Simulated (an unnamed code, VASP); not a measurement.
# CO2 in two plane-wave programs

Wanted: the spread between two codes on one cell, functional and k mesh. The cell is taken from a series of runs on this material, whose earlier steps may have relaxed, scaled, displaced or heated it; both programs get it as it stands. Other levels of theory on this material are compared in a session of their own.

Method: plane waves, with VASP 6.6.1 beside it; PBEsol, in the unnamed code.

## (1) The structure

The structure is tetragonal, space group I-42d (No. 122). Conventional cell: a = 3.918 Å, b = 3.918 Å, c = 5.937 Å, α = 90.00°, β = 90.00°, γ = 90.00°. C has 4 O at 1.39 Å nearest. Nearest to O lie 2 C at 1.39 Å. Farther neighbours and most contacts between anions are not listed.

## (2) the unnamed code: relaxation of cell and atoms, PBEsol

The unnamed code runs on its default PAW (the set named soft_2) files.

The relaxed volume is the usual yardstick between codes: in a stiff, nearly cubic crystal its relative difference is about their pressure difference at one cell divided by the bulk modulus.

input.yaml reads:

```yaml
crystal:
  lattice:
    - [-1.9589460147, 1.9589460147, 2.968646284]
    - [1.9589460147, -1.9589460147, 2.968646284]
    - [1.9589460147, 1.9589460147, -2.968646284]
  atoms:
    - { symbol: C, position: [0.75, 0.25, 0.5] }
    - { symbol: C, position: [0.0, 0.0, 0.0] }
    - { symbol: O, position: [0.7077697673, 0.125, 0.0827697673] }
    - { symbol: O, position: [0.0422302327, 0.625, 0.9172302327] }
    - { symbol: O, position: [0.375, 0.2922302327, 0.4172302327] }
    - { symbol: O, position: [0.875, 0.9577697673, 0.5827697673] }
kpoints:
  mp_grid: { grid: [8, 8, 8] }
hamiltonian:
  xc: pbesol
scf:
  occupations: { method: fixed }
output:
  forces: true
  stress: true
  eigenvalues: true
relax:
  adjacent_minimum: "off"
  f_tol: 0.001
  max_steps: 60
  cell: { stress_tol: 0.01 }
```

Launch:

```bash
> dft run input.yaml --threads 4 --pin off --max-ram 14336MiB --backend cpu --events-out ev --progress --plain --runs-dir out
```

Numbers of over 12 decimals in the logs are rounded to 6 here.

The log of the run:

```text
Engine: dft, aarch64-unknown-linux-gnu
Pseudopotentials: kind: paw
Pseudopotential: C, paw, valence charge 4, recommended cutoff 420 eV (normal), C.paw
Pseudopotential: O, paw, valence charge 6, recommended cutoff 420 eV (normal), O.paw
Functional definition: PBEsol
  exchange = pbesol_x
  correlation = pbesol_c
Crystal: 6 atoms, lattice volume = 45.568 Å³
Basis set: ecut = 420 eV, 901 PW (Γ), exchange–correlation on 60×60×60 points (8 copies of the dense FFT grid, shifted against one another)
Bands: 22, of which v1, the nominal top of the filled ones, is band 16 counted from 1 (15 counted from 0)
Symmetry: 8 space group operations
Space group: I-42d (ITA 122), of the structure as read, at distance tolerance 3.6e-5 Å
k-points: 59 of 512 (time reversal used)
Non-local potential: C, projectors of the file, l = 0: 2, l = 1: 2, l = 2: 1
Non-local potential: O, projectors of the file, l = 0: 2, l = 1: 2, l = 2: 1
PAW form: soft (Blöchl's): semilocal exchange-correlation on the pseudo side does not see the compensation charge
PAW frozen core: C, regenerated for the run's functional, and the local potential with it (the file was generated under x = pbe(κ = 0.804, μ = 0.219515), c = pbe(β = 0.066725))
PAW frozen core: O, regenerated for the run's functional, and the local potential with it (the file was generated under x = pbe(κ = 0.804, μ = 0.219515), c = pbe(β = 0.066725))
PAW one-centre angular grid: C, 110 points (default); XC on 64 Gauss nodes
PAW one-centre angular grid: O, 110 points (default); XC on 64 Gauss nodes
Initial density: superposition of atomic densities (neutral atoms: chi_scale 0, normalization atom), corrected by the library's trained network
Initial wavefunctions: pseudopotential atomic-orbital guess
Functional: x = pbesol(κ = 0.804, μ = 0.123457), c = pbesol(β = 0.046)
SCF iter   1: F=—  HF=-2732.696013 eV  |F-HF|=—  |Δ(HF+E_count)|=         —  Δρ=1.03e-2  dr2=3.10e-2  ethr=1.77e-3  ⟨swp⟩=5.0  Hψ=4978  notcnv=0  defer=226
preconditioner: auto → none  [insulator: Δε(μ)=7.611 eV  Ē_g=19.183 eV  n_scr=14 (ndim 8)  ℏωp=31.1 eV  f_vac=0.030  ε∞_Penn≈3.6]
SCF iter   2: F=—  HF=-2732.686867 eV  |F-HF|=—  |Δ(HF+E_count)|=   9.15e-3  Δρ=2.71e-3  dr2=1.90e-3  ethr=9.70e-5  ⟨swp⟩=2.8  Hψ=2776  notcnv=0  defer=232
SCF iter   3: F=—  HF=-2732.686818 eV  |F-HF|=—  |Δ(HF+E_count)|=   4.88e-5  Δρ=1.18e-3  dr2=2.92e-4  ethr=5.95e-6  ⟨swp⟩=2.0  Hψ=2116  notcnv=0  defer=232
SCF iter   4: F=—  HF=-2732.686862 eV  |F-HF|=—  |Δ(HF+E_count)|=   4.42e-5  Δρ=4.18e-4  dr2=1.58e-5  ethr=9.14e-7  ⟨swp⟩=2.0  Hψ=1890  notcnv=0  defer=179
SCF iter   5: F=—  HF=-2732.686897 eV  |F-HF|=—  |Δ(HF+E_count)|=   3.47e-5  Δρ=3.67e-5  dr2=1.70e-7  ethr=4.92e-8  ⟨swp⟩=2.5  Hψ=2237  notcnv=0  defer=112
SCF iter   6: F=-2732.686897 eV  HF=-2732.686897 eV  |F-HF|=6.31e-9  |Δ(HF+E_count)|=   3.04e-7  Δρ=5.40e-6  dr2=3.87e-9  ethr=3.13e-10  ⟨swp⟩=10.0  Hψ=6300  notcnv=0
SCF 1 converged in 6 iterations: F = -2732.686897 eV  dr2 = 3.87e-9
  greatest PAW one-centre occupation: 0.864 electrons in one spin orbital (limit 2), on the O atom at site 4 (counted from 0), in its partial waves of l = 0
relax step   1: F+E_penalty+E_count = -2732.68689709 eV  Δ(F+E_penalty+E_count) = +0.000e0 eV  max|allowed force component| = 2.690e-3 eV/Å  Δτ_max = 0.0000 Å  P = -0.006 GPa  Ω = 45.568 Å³  (6 SCF iters, dr2 threshold 1.00e-7 eV, accepted)
[...]
relax step   2: F+E_penalty+E_count = -2732.68690138 eV  Δ(F+E_penalty+E_count) = -4.292e-6 eV  max|allowed force component| = 1.953e-3 eV/Å  Δτ_max = 0.0001 Å  P = +0.000 GPa  Ω = 45.569 Å³  energy of the carried Pulay correction = -8.732e-6 eV  (3 SCF iters, dr2 threshold 3.92e-8 eV, accepted)
[...]
relax step   5: F+E_penalty+E_count = -2732.68701973 eV  Δ(F+E_penalty+E_count) = -5.789e-5 eV  max|allowed force component| = 2.150e-4 eV/Å  Δτ_max = 0.0003 Å  P = +0.011 GPa  Ω = 45.560 Å³  energy of the carried Pulay correction = +5.005e-5 eV  (3 SCF iters, dr2 threshold 1.49e-8 eV, accepted)
[...]
relax step   6: F+E_penalty+E_count = -2732.68699754 eV  Δ(F+E_penalty+E_count) = +2.219e-5 eV  max|allowed force component| = 3.457e-3 eV/Å  Δτ_max = 0.0001 Å  P = -0.030 GPa  Ω = 45.563 Å³  energy of the carried Pulay correction = +2.877e-5 eV  (5 SCF iters, dr2 threshold 3.31e-10 eV, rejected (line search))
[...]
relax step   7: F+E_penalty+E_count = -2732.68700565 eV  Δ(F+E_penalty+E_count) = +1.408e-5 eV  max|allowed force component| = 2.507e-5 eV/Å  Δτ_max = 0.0000 Å  P = +0.003 GPa  Ω = 45.562 Å³  energy of the carried Pulay correction = +3.590e-5 eV  (6 SCF iters, accepted)
[...]
relax step   8: F+E_penalty+E_count = -2732.68690771 eV  Δ(F+E_penalty+E_count) = +9.793e-5 eV  max|allowed force component| = 2.148e-5 eV/Å  Δτ_max = 0.0000 Å  P = +0.002 GPa  Ω = 45.562 Å³  stress off target by 8.58e-3 GPa  SCF on the basis re-selected at this cell (its energy is not comparable with the rows above)  (4 SCF iters)
basis re-selected at this cell: Δ(F+E_penalty+E_count) = +9.793e-5 eV, ΔP = -0.001 GPa vs the last step (what re-selecting the basis moved, of the pressure what is left beyond the Pulay correction that the steps carried, after the strain that the cell walked since its last selection, with what the two solves' SCF thresholds leave and, on support functions, any second-order correction that the steps lacked; it is no m [...]
SCF converged after 4 iterations
Free energy (F): -2732.686908 eV
Harris-Foulkes:  -2732.686908 eV  (|F-HF|=3.18e-12)
Internal energy: -2732.686908 eV  (E = F + TS)
E sigma→0 (E₀):  -2732.686908 eV
Fermi energy:    5.337611 eV
--- Per-component energies (eV) ---
  E_band       = -107.436050
  E_kinetic    = 882.062289
  E_local      = -1733.877713  (includes V_loc(G=0)·N_el)
  E_nonlocal   = 245.937945
  E_hartree    = 572.464182
  E_xc         = -383.610902
  E_vxc        = -488.525259  (∫ρ·V_xc dr)
  E_paw        = -801.431027  (= ΣΔE_a)
  E_vpaw       = -157.971745  (= ΣTr[D̂ρ^β])
  E_aug_tail   = 0.010066  (compensation charges beyond the density's cutoff)
  E_ewald      = -1514.425099
  E_core_change = 0.183353  (= ΣΔE_core)
  E_smearing   = -0.000000  (= −TS)
  E_closure    = 0.000000  (closes the sum)
  Σ components = -2732.686908   (vs F -2732.686908, Δ=0.00e0)
--- Forces (eV/Å), atoms counted from 1 ---
  atom   1  C     -0.00000000    -0.00000000     0.00000000
  atom   2  C     -0.00000000    -0.00000000     0.00000000
  atom   3  O      0.00000000     0.00002148    -0.00000000
  atom   4  O      0.00000000    -0.00002148     0.00000000
  atom   5  O     -0.00002148    -0.00000000    -0.00000000
  atom   6  O      0.00002148    -0.00000000    -0.00000000
  max |Σ_I F_I| component: 3.54e-16 eV/Å
--- Stress (GPa, compression-positive) ---
       -0.002039      -0.000000      -0.000000
        0.000000      -0.002039       0.000000
       -0.000000       0.000000       0.008580
  P = ⅓ Tr σ = 0.0015 GPa (0.015 kbar)
--- Band table (eV; the first three rows and the last of 59) ---
  k-point 0: bands = [... 12 lower, 4.0533, 4.4502, 4.4502, 4.9171, 12.9858, 14.8094, 14.8150, 14.8150, ... 2 higher]
  k-point 1: bands = [... 12 lower, 4.1889, 4.2083, 4.3448, 4.7532, 13.1642, 14.8010, 14.9690, 15.1643, ... 2 higher]
  k-point 2: bands = [... 12 lower, 4.1162, 4.1330, 4.5255, 4.6879, 13.4915, 14.7387, 15.5153, 15.5557, ... 2 higher]
  k-point 58: bands = [... 12 lower, 2.4291, 2.4291, 5.3168, 5.3168, 14.3020, 14.3020, 16.2413, 16.2413, ... 2 higher]
--- Relaxed structure (6 steps of the walk, 5 accepted, 2 SCFs on fresh bases) ---
  F+E_penalty+E_count = -2732.68690771 eV   max|allowed force component| = 2.148e-5 eV/Å   (the final SCF, on the basis selected at the relaxed cell)
  cell:  # Å, volume = 45.5620 Å³
    - [-1.959048, 1.959048, 2.967920]
    - [1.959048, -1.959048, 2.967920]
    - [1.959048, 1.959048, -2.967920]
  atoms:
    - { symbol: C, position: [0.75, 0.250000, 0.5] }
    - { symbol: C, position: [0, 0, 0] }
    - { symbol: O, position: [0.707737, 0.125000, 0.082737] }
    - { symbol: O, position: [0.042263, 0.625000, 0.917263] }
    - { symbol: O, position: [0.375000, 0.292263, 0.417263] }
    - { symbol: O, position: [0.875, 0.957737, 0.582737] }
```

Elapsed: 14 s, on 4 threads of Arm Neoverse V1, shared host; peak memory 0.4 GiB.

## (3) VASP: relaxation of cell and atoms, PBEsol

The same cell, functional and mesh now go to VASP, with its own data sets.

Lines of VASP's logs that name or quote its potential files are left out.

INCAR reads:

```
SYSTEM = CO2
PREC = Accurate
ENCUT = 600
EDIFF = 1E-07
NELM = 120
ISMEAR = 0
SIGMA = 0.01
LREAL = .FALSE.
ALGO = Normal
GGA = PS
NBANDS = 22
LORBIT = 11
LWAVE = .FALSE.
LCHARG = .FALSE.
ISIF = 3
IBRION = 2
NSW = 80
EDIFFG = -0.005
LASPH = .TRUE.
GGA_COMPAT = .FALSE.
NELMIN = 4
EFERMI = MIDGAP
KPAR = 2
```

POSCAR reads:

```
CO2
1.0
   -1.9589460000      1.9589460000      2.9686460000
    1.9589460000     -1.9589460000      2.9686460000
    1.9589460000      1.9589460000     -2.9686460000
C O
2 4
Direct
    0.7500000000      0.2500000000      0.5000000000
    1.0000000000      1.0000000000      1.0000000000
    0.7077697650      0.1250000000      0.0827697650
    0.0422302350      0.6250000000      0.9172302350
    0.3750000000      0.2922302350      0.4172302350
    0.8750000000      0.9577697650      0.5827697650
```

KPOINTS reads:

```
Automatic mesh
0
Gamma
8 8 8
0 0 0
```

Potentials, in the order of the species: C and O (PBE family, release 64).

Launch:

```bash
> mpirun -np 2 vasp_std
```

The log of the run:

```text
[banner, memory and clock lines left out]
running    2 mpi-ranks, on    1 nodes
 distrk:  each k-point on    1 cores,    2 groups
 distr:  one band on    1 cores,    1 groups

 POSCAR found type information on POSCAR C O
 POSCAR found :  2 types and       6 ions
|                                                                             |
|               ----> ADVICE to this user running VASP <----                  |
|                                                                             |
|     You enforced a specific xc type in the INCAR file but a different       |
|     [... a line on the potential file left out ...]
|     I HOPE YOU KNOW WHAT YOU ARE DOING!                                     |
|                                                                             |

 LDA part: xc-table for (Slater+PW92), standard interpolation
 POSCAR, INCAR and KPOINTS ok, starting setup
 FFT: planning ... GRIDC
 FFT: planning ... GRID_SOFT
 FFT: planning ... GRID
 WAVECAR not read
 entering main loop
       N       E                     dE             d eps       ncg     rms          rms(c)
DAV:   1     0.181318725529E+03    0.18132E+03   -0.20643E+04  2596   0.163E+03
DAV:   2    -0.406977227380E+02   -0.22202E+03   -0.21415E+03  3474   0.338E+02
DAV:   3    -0.488746373007E+02   -0.81769E+01   -0.81412E+01  3298   0.664E+01
DAV:   4    -0.489501957050E+02   -0.75558E-01   -0.75486E-01  3136   0.717E+00
DAV:   5    -0.489513563256E+02   -0.11606E-02   -0.11604E-02  3274   0.858E-01    0.125E+01
DAV:   6    -0.462171929828E+02    0.27342E+01   -0.78140E+00  3166   0.217E+01    0.521E+00
DAV:   7    -0.461583777319E+02    0.58815E-01   -0.61077E-01  3184   0.596E+00    0.283E+00
DAV:   8    -0.461305500172E+02    0.27828E-01   -0.72846E-02  3040   0.251E+00    0.467E-01
DAV:   9    -0.461280182712E+02    0.25317E-02   -0.16957E-02  3184   0.106E+00    0.180E-01
DAV:  10    -0.461280010058E+02    0.17265E-04   -0.16488E-03  3178   0.340E-01    0.596E-02
DAV:  11    -0.461279707568E+02    0.30249E-04   -0.19762E-04  3220   0.108E-01    0.184E-02
DAV:  12    -0.461279756698E+02   -0.49130E-05   -0.15731E-05  3058   0.321E-02    0.458E-03
DAV:  13    -0.461279757394E+02   -0.69602E-07   -0.26067E-06  3232   0.119E-02    0.278E-03
DAV:  14    -0.461279757501E+02   -0.10732E-07   -0.33136E-07  3148   0.511E-03
   1 F= -.46127976E+02 E0= -.46127976E+02  d E =-.461280E+02
[...]
2 F= -.46126543E+02 E0= -.46126543E+02  d E =0.143295E-02
[...]
3 F= -.46128906E+02 E0= -.46128906E+02  d E =-.930509E-03
[...]
4 F= -.46128906E+02 E0= -.46128906E+02  d E =-.930255E-03
 curvature:  -0.19 expect dE=-0.235E-05 dE for cont linesearch -0.207E-06
 ZBRENT: accuracy reached
 trial: gam=-0.01241 g(F)=  0.107E-04 g(S)=  0.158E-05 ort = 0.725E-04 (trialstep = 0.875E+00)
 search vector abs. value=  0.112E-04
 bond charge predicted
       N       E                     dE             d eps       ncg     rms          rms(c)
DAV:   1    -0.461289269269E+02   -0.20918E-04   -0.18713E-03  2620   0.336E-01    0.297E-02
DAV:   2    -0.461289152076E+02    0.11719E-04   -0.59283E-05  3274   0.597E-02    0.920E-03
DAV:   3    -0.461289137547E+02    0.14529E-05   -0.37378E-06  3232   0.142E-02    0.347E-03
DAV:   4    -0.461289136496E+02    0.10515E-06   -0.67328E-07  3244   0.654E-03    0.788E-04
DAV:   5    -0.461289137046E+02   -0.55031E-07   -0.44501E-08  1586   0.175E-03
   5 F= -.46128914E+02 E0= -.46128914E+02  d E =-.769937E-05
 trial-energy change:   -0.000008  1 .order   -0.000008   -0.000010   -0.000006
 step:   2.1389(harm=  2.1389)  dis= 0.00064  next Energy=   -46.128918 (dE=-0.122E-04)
 reached required accuracy - stopping structural energy minimisation
```

Parts of OUTCAR (step 3):

```text
ion  position               nearest neighbor table
   1  0.750  0.250  0.500-   3 1.39   4 1.39   5 1.39   6 1.39
   2  0.000  0.000  0.000-   3 1.39   4 1.39   5 1.39   6 1.39
   3  0.708  0.125  0.083-   1 1.39   2 1.39
   4  0.042  0.625  0.917-   1 1.39   2 1.39
   5  0.375  0.292  0.417-   1 1.39   2 1.39
   6  0.875  0.958  0.583-   1 1.39   2 1.39

  LATTYP: Found a body centered tetragonal cell.
 ALAT       =     3.9178920000
 C/A-ratio  =     1.5154302365

 Subroutine GETGRP returns: Found  8 space group operations
 (whereof  4 operations were pure point group operations)

The static configuration has the point symmetry S_4 .
 The point group associated with its full space group is D_2d.

 Found     59 irreducible k-points:

   k-points           NKPTS =     59   k-points in BZ     NKDIM =     59   number of bands    NBANDS=     22

   dimension x,y,z NGX =    32 NGY =   32 NGZ =   32
   dimension x,y,z NGXF=    64 NGYF=   64 NGZF=   64

   ENCUT  =  600.0 eV  44.10 Ry    6.64 a.u.   8.11  8.11  8.11*2*pi/ulx,y,z

   NELECT =      32.0000    total number of electrons

 k-points in reciprocal lattice and weights: Automatic mesh
   0.00000000  0.00000000  0.00000000       0.002
   0.12500000  0.00000000  0.00000000       0.016
   0.25000000  0.00000000  0.00000000       0.016
   0.37500000  0.00000000 -0.00000000       0.016
   0.50000000  0.00000000  0.00000000       0.008
   0.12500000  0.12500000  0.00000000       0.016
   0.25000000  0.12500000  0.00000000       0.031
   0.37500000  0.12500000 -0.00000000       0.031
   0.50000000  0.12500000  0.00000000       0.031
[...]
-0.37500000 -0.37500000  0.37500000       0.004
   0.50000000  0.50000000  0.50000000       0.002

 average (electrostatic) potential at core
       1 -55.0323       2 -55.0323       3 -72.3050       4 -72.3050       5 -72.3050
       6 -72.3050

 E-fermi :   6.1571

 k-point     1 :       0.0000    0.0000    0.0000
  band No.  band energies     occupation
    ...
     12       1.0925      2.00000
     13       1.0925      2.00000
     14       1.4861      2.00000
     15       1.4861      2.00000
     16       1.9410      2.00000
     17       9.9354      0.00000
     18      11.7442      0.00000
     19      11.7619      0.00000
     20      11.7619      0.00000
     21      14.6494      0.00000
    ...

 k-point     2 :       0.1250    0.0000    0.0000
  band No.  band energies     occupation
    ...
     12       0.9124      2.00000
     13       1.1272      2.00000
     14       1.3015      2.00000
     15       1.5028      2.00000
     16       1.8217      2.00000
     17      10.1244      0.00000
     18      11.7354      0.00000
     19      11.7621      0.00000
     20      12.0888      0.00000
     21      14.4560      0.00000
    ...

 k-point     3 :       0.2500    0.0000    0.0000
  band No.  band energies     occupation
    ...
     12       0.0513      2.00000
     13       0.7855      2.00000
     14       1.4594      2.00000
     15       1.5321      2.00000
     16       1.9140      2.00000
     17      10.4710      0.00000
     18      11.7557      0.00000
     19      11.8169      0.00000
     20      12.6568      0.00000
     21      14.2584      0.00000
    ...

  Total       -0.0046972     -0.0046972      0.0023388      0.0000000     -0.0000000      0.0000000
  in kB       -0.1646713     -0.1646713      0.0819921      0.0000000     -0.0000000      0.0000000
  external PRESSURE =      -0.0824502 kB  Pullay stress =       0.0000000 kB

  energy-cutoff  :      600.00
  volume of cell :       45.70
      direct lattice vectors                 reciprocal lattice vectors
    -1.961021642  1.961021642  2.971007888     0.000000000  0.254969139  0.168293057
     1.961021642 -1.961021642  2.971007888     0.254969139  0.000000000  0.168293057
     1.961021642  1.961021642 -2.971007888     0.254969139  0.254969139  0.000000000

 POSITION                                       TOTAL-FORCE (eV/Angst)
 -----------------------------------------------------------------------------------
      0.00000      1.96102      1.48550        -0.000000     -0.000000     -0.000000
      0.00000      0.00000      0.00000        -0.000000     -0.000000      0.000000
     -0.98051      1.30308      2.22826        -0.000000     -0.004950     -0.000000
      2.94153      0.65794     -0.74275        -0.000000      0.004950      0.000000
      0.65794      0.98051      0.74275         0.004950     -0.000000      0.000000
      1.30308      0.98051      3.71376        -0.004950     -0.000000     -0.000000
 -----------------------------------------------------------------------------------
    total drift:                               -0.000001     -0.000001     -0.000002

  FREE ENERGIE OF THE ION-ELECTRON SYSTEM (eV)
  ---------------------------------------------------
  free  energy   TOTEN  =       -46.1289137046 eV

  energy  without entropy=      -46.1289137046  energy(sigma->0) =      -46.12891370

 reached required accuracy - stopping structural energy minimisation

 total charge
# of ion       s       p       d       tot
------------------------------------------
    1        0.788   1.575   0.000   2.362
    2        0.788   1.575   0.000   2.362
    3        1.559   3.619   0.000   5.178
    4        1.559   3.619   0.000   5.178
    5        1.559   3.619   0.000   5.178
    6        1.559   3.619   0.000   5.178
--------------------------------------------------
tot          7.812  17.624   0.000  25.437

[... 3 further parts left out ...]
```

The run keeps the 8 symmetry operations of its start, so it cannot find a distortion of lower symmetry.

## (4) Comparison

Known differences besides the potentials themselves: fixed occupations in the unnamed code, narrow Gaussian smearing in VASP; the cutoff is 420 eV in the unnamed code and 600 eV in VASP; the unnamed code makes its cores anew for this functional, VASP keeps those of its PBE data sets; the unnamed code adds a Pulay correction to the stress that steers its cell, VASP none. Total energies have different zeros and are not compared.

Both answers:

```csv
quantity,unnamed code,VASP,difference
volume (Å³),45.56,45.70,-0.30 %
"edge a after relaxation, in the typed setting (Å)",4.060,4.064,-0.10 %
```

## (5) Summary of results

* difference in volume (relaxation of cell and atoms, PBEsol): -0.30 %

**Reading.** The difference in volume is -0.30 % (relaxation of cell and atoms, PBEsol), within the 1.2 % picked in this series as the mark of a large difference, as far as the stopping tolerances let one tell. 5 further pairs of this series are not shown here. Such differences can come from data sets, numerical settings and the points named under the comparisons, not from the functional's error against experiment.

[Lines on the potential files, build, host, timing and source positions are cut from VASP's logs without a mark.]

[Logs are printed without paths, hosts, clocks, repeated set-up lines and the standing remarks that a program may print on its own settings, such as how far it seeks lower states.]

[Hosts, paths, dates, database ids (printed as entryN), source tags and the programs' standing remarks are cut or masked in the printed files.]

[VASP runs that did not converge can be left out without a line of their own.]
